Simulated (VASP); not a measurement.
# Co2Pd (P-3m1) in VASP: further runs

Co2Pd is run at these levels: LDA, PBEsol+D4, PBEsol+D3(BJ); tasks: single point, relaxation of cell and atoms.

All numbers are computed with VASP 6.6.1; they aren't measurements. Logs are shortened: lines on timing, memory, paths and dates and some standing lists are left out, and cuts for length are marked.

## Step 1: The cell of the first run

It takes space group P-3m1 (No. 164, trigonal). The conventional cell has a = 2.638 Å, b = 2.638 Å, c = 6.319 Å, α = 90.00°, β = 90.00°, γ = 120.00°. Pd (site symmetry -3m) has 6 Pd at 2.64 Å and 6 Co at 2.68 Å within 3.5 Å. Co (site symmetry 3m) has 9 Co at 2.43 to 2.64 Å and 3 Pd at 2.68 Å within 3.2 Å.

## Step 2: Single point, LDA, collinear spin, ferromagnetic start

The input, INCAR:

```
PREC     = Accurate       # precision mode
ENCUT    = 520            # plane-wave cutoff, eV
EDIFF    = 1E-6           # SCF threshold, eV
ISMEAR   = -1             # smearing method
SIGMA    = 0.05           # smearing width, eV
LREAL    = F              # projectors in reciprocal space
LASPH    = T              # aspherical terms in the spheres
NELM     = 150            # most SCF steps
ALGO     = Fast           # electronic algorithm
ISIF     = 2              # what is computed and relaxed
LWAVE    = F              # write WAVECAR
LCHARG   = F              # write CHGCAR
ISPIN    = 2              # spin polarisation
MAGMOM   = 0 2 2          # initial moments
LORBIT   = 11             # projections on sites
LMAXMIX  = 4              # l up to which the mixer works
GGA      = CA             # functional
NBANDS   = 25             # bands
```

The input, KPOINTS:

```
Automatic mesh
0
Gamma
  12 12 4
```

The input, POSCAR:

```
Co2Pd
1.0
    2.6379305253      0.0000000000      0.0000000000
   -1.3189652627      2.2845148484      0.0000000000
    0.0000000000      0.0000000000      6.3193440000
Pd Co
1 2
Direct
    0.0000000000      0.0000000000      0.0000000000
    0.6666666667      0.3333333333      0.3497780000
    0.3333333333      0.6666666667      0.6502220000
```

Potentials or basis: VASP PAW LDA potentials, release 64 (Pd, Co).

The run is started by

```console
$ cat potpaw_LDA.64/Pd/POTCAR potpaw_LDA.64/Co/POTCAR > POTCAR
$ mpirun -np 1 vasp_std > vasp.out
```

OUTCAR:

```text
PREC = Accurate
   ENCUT = 520
   EDIFF = 1E-6
   ISMEAR = -1
   LREAL = F
   LASPH = T
   NELM = 150
   ISIF = 2
   ISPIN = 2
   LORBIT = 11
   GGA = CA

 ion  position               nearest neighbor table
   1  0.000  0.000  0.000-   2 2.68   3 2.68   2 2.68   3 2.68   2 2.68   3 2.68
   2  0.667  0.333  0.350-   3 2.43   3 2.43   3 2.43   1 2.68   1 2.68   1 2.68
   3  0.333  0.667  0.650-   2 2.43   2 2.43   2 2.43   1 2.68   1 2.68   1 2.68

  LATTYP: Found a hexagonal cell.
 ALAT       =     2.6379305253
 C/A-ratio  =     2.3955687761

  Lattice vectors:

 A1 = (   2.6379305253,   0.0000000000,   0.0000000000)
 A2 = (  -1.3189652627,   2.2845148484,   0.0000000000)
 A3 = (   0.0000000000,   0.0000000000,   6.3193440000)

Analysis of symmetry for initial positions (statically):
=====================================================================
 Subroutine PRICEL returns:
 Original cell was already a primitive cell.

 Routine SETGRP: Setting up the symmetry group for a
 hexagonal supercell.

 Subroutine GETGRP returns: Found 12 space group operations
 (whereof 12 operations were pure point group operations)
 out of a pool of 24 trial point group operations.

The static configuration has the point symmetry D_3d.

Analysis of symmetry for dynamics (positions and initial velocities):
=====================================================================
 Subroutine PRICEL returns:
 Original cell was already a primitive cell.

 Routine SETGRP: Setting up the symmetry group for a
 hexagonal supercell.

 Subroutine GETGRP returns: Found 12 space group operations
 (whereof 12 operations were pure point group operations)
 out of a pool of 24 trial point group operations.

The dynamic configuration has the point symmetry D_3d.

Analysis of structural, dynamic, and magnetic symmetry:
=====================================================================
 Subroutine PRICEL returns:
 Original cell was already a primitive cell.

 Routine SETGRP: Setting up the symmetry group for a
 hexagonal supercell.

 Subroutine GETGRP returns: Found 12 space group operations
 (whereof 12 operations were pure point group operations)
 out of a pool of 24 trial point group operations.

The overall configuration has the point symmetry D_3d.

 Subroutine INISYM returns: Found 12 space group operations
 (whereof 12 operations are pure point group operations),
 and found     1 'primitive' translations

----------------------------------------------------------------------------------------

                                     Primitive cell
[... 118 lines left out ...]
   GGA     = CA    functional components
   LHFCALC =     F    Hartree Fock is set to
   AEXX    =    0.0000 exact exchange contribution
   IVDW    =     0    specifies the selected vdW correction
   LEPSILON=     F    determine dielectric tensor
   LRPA    =     F    only Hartree local field effects (RPA)
 spin polarized calculation
 RMM-DIIS sequential band-by-band and
  energy-cutoff  :      520.00
  volume of cell :       38.08
 maximum number of plane-waves:      1044
   NGX =  9   NGY =  9   NGZ = 23

 number of electron      27.9999999 magnetization       3.6560311

 Free energy of the ion-electron system (eV)
  ---------------------------------------------------
  ext. energy  EPLUGINS =         0.00000000
  ---------------------------------------------------
  free energy    TOTEN  =       -22.25471943 eV

  energy without entropy =      -22.23336961  energy(sigma->0) =      -22.24404452

 E-fermi :   9.3967     XC(G=0): -13.3852

 val. band max:        9.3847924950   @ k =   0.5000   0.0000   0.5000
 cond. band min:       9.3991337582   @ k =   0.2500   0.1667   0.2500
 fundamental gap:      0.0143412632
 Fermi energy:         9.3966704264

 spin component 1

 k-point     1 :       0.0000    0.0000    0.0000
  band No.  band energies     occupation
      1       1.1470      1.00000
      2       3.4457      1.00000
      3       4.3880      1.00000
      4       6.1200      1.00000
      5       6.1200      1.00000
      6       6.4704      1.00000
[... 661 lines left out ...]
     24      28.6015      0.00000
     25      29.1425      0.00000

 [... further k-points ...]

 spin component 2

 k-point     1 :       0.0000    0.0000    0.0000
  band No.  band energies     occupation
      1       1.2929      1.00000
      2       3.5912      1.00000
      3       4.9109      1.00000
      4       6.2906      1.00000
      5       6.2906      1.00000
      6       6.7982      1.00000
[... 661 lines left out ...]
     24      28.8145      0.00000
     25      29.4254      0.00000

 [... further k-points ...]

------------------------ aborting loop because EDIFF is reached ----------------------------------------

  FORCE on cell =-STRESS in cart. coord.  units (eV):
  Direction    XX          YY          ZZ          XY          YZ          ZX
  --------------------------------------------------------------------------------------
  -------------------------------------------------------------------------------------
  Total       -4.1852919     -4.1852919     -4.0367879      0.0000000      0.0000000      0.0000000
  in kB     -176.0787707   -176.0787707   -169.8310824      0.0000000      0.0000000      0.0000000
  external PRESSURE =    -173.9962079 kB  Pullay stress =       0.0000000 kB

 VOLUME and BASIS-vectors are now :
 -----------------------------------------------------------------------------
  energy-cutoff  :      520.00
  volume of cell :       38.08
      direct lattice vectors                 reciprocal lattice vectors
     2.637930525  0.000000000  0.000000000     0.379085040  0.218864850  0.000000000
    -1.318965263  2.284514848  0.000000000     0.000000000  0.437729700  0.000000000
     0.000000000  0.000000000  6.319344000     0.000000000  0.000000000  0.158244273

 POSITION                                       TOTAL-FORCE (eV/Angst)
 -----------------------------------------------------------------------------------
      0.00000      0.00000      0.00000         0.000000      0.000000      0.000000
      1.31897      0.76150      2.21037        -0.000000      0.000000      0.172779
     -0.00000      1.52301      4.10898         0.000000     -0.000000     -0.172779
 -----------------------------------------------------------------------------------
    total drift:                                0.000000     -0.000000     -0.000000

  FREE ENERGIE OF THE ION-ELECTRON SYSTEM (eV)
  ---------------------------------------------------
  free  energy   TOTEN  =       -22.2547194328 eV

  energy  without entropy=      -22.2333696106  energy(sigma->0) =      -22.24404452

 total charge

# of ion       s       p       d       tot
------------------------------------------
    1        0.550   0.575   8.491   9.616
    2        0.447   0.428   7.227   8.102
    3        0.447   0.428   7.227   8.102
--------------------------------------------------
tot          1.443   1.430  22.946  25.819

 magnetization (x)

# of ion       s       p       d       tot
------------------------------------------
    1       -0.010  -0.024   0.225   0.191
    2       -0.009  -0.023   1.769   1.738
    3       -0.009  -0.023   1.769   1.738
--------------------------------------------------
tot         -0.027  -0.070   3.763   3.666
```

stdout:

```text
POSCAR found type information on POSCAR PdCo
 POSCAR found :  2 types and       3 ions
 scaLAPACK will be used
 LDA part: xc-table for (Slater(with rela. corr.)+CA(PZ))
 , standard interpolation
 POSCAR, INCAR and KPOINTS ok, starting setup
 FFT: planning ... GRIDC
 FFT: planning ... GRID_SOFT
 FFT: planning ... GRID
 WAVECAR not read
 entering main loop
WARNING in EDDRMM: call to ZHEGV failed, returncode =   8  4     25
```

Run time: 1.7 min. Hardware: 1 thread of AMD EPYC 7R13 (Zen 3), shared host; peak memory 0.19 GiB.

Results:

```
Free energy                                           : -22.2547 eV
Pressure                                              : -17.4 GPa
Largest force                                         : 0.173 eV/Å
Net moment                                            : 3.66 μB per cell
Site moments                                          : Pd +0.19; Co +1.74 μB
Valence electrons inside the program's atomic spheres : Pd 9.62; Co 8.10
```

Forces in eV/Å, atoms in the order of the input:
```
Pd   0.000  0.000  0.000
Co   0.000  0.000  0.173
Co   0.000  0.000 -0.173
```

Stress tensor (GPa, compression positive):
```
-17.61   0.00   0.00
  0.00 -17.61   0.00
  0.00   0.00 -16.98
```

Levels at points of the mesh, in eV from the Fermi level:
Spin up:
```csv
k point,band 12,band 13,band 14,band 15,band 16,band 17,band 18,band 19,band 20,band 21
"(0.00, 0.00, 0.00)",-1.83,-1.51,-1.51,-1.04,-1.04,-1.01,-1.01,10.66,11.04,17.87
"(0.50, 0.00, 0.00)",-0.86,-0.49,-0.48,0.03,1.73,2.01,2.63,6.45,7.52,9.59
"(0.00, 0.00, 0.50)",-1.58,-1.58,-1.54,-1.54,-0.57,-0.57,0.36,6.33,16.42,17.77
"(0.50, 0.00, 0.50)",-0.91,-0.76,-0.66,-0.01,0.02,2.43,2.85,6.10,9.64,11.29
```
Spin down:
```tsv
k point	band 9	band 10	band 11	band 12	band 13	band 14	band 15	band 16
(0.00, 0.00, 0.00)	-1.39	-0.92	-0.92	-0.52	-0.44	-0.44	0.21	0.21
(0.50, 0.00, 0.00)	-0.86	-0.75	0.15	0.86	0.86	0.95	1.09	2.52
(0.00, 0.00, 0.50)	-0.90	-0.90	-0.88	-0.71	-0.71	0.14	0.14	0.53
(0.50, 0.00, 0.50)	-0.47	-0.40	0.17	0.22	0.57	0.75	0.86	1.00
```

Caveat: the cell stands under tension.

[end of part 1 of 2]
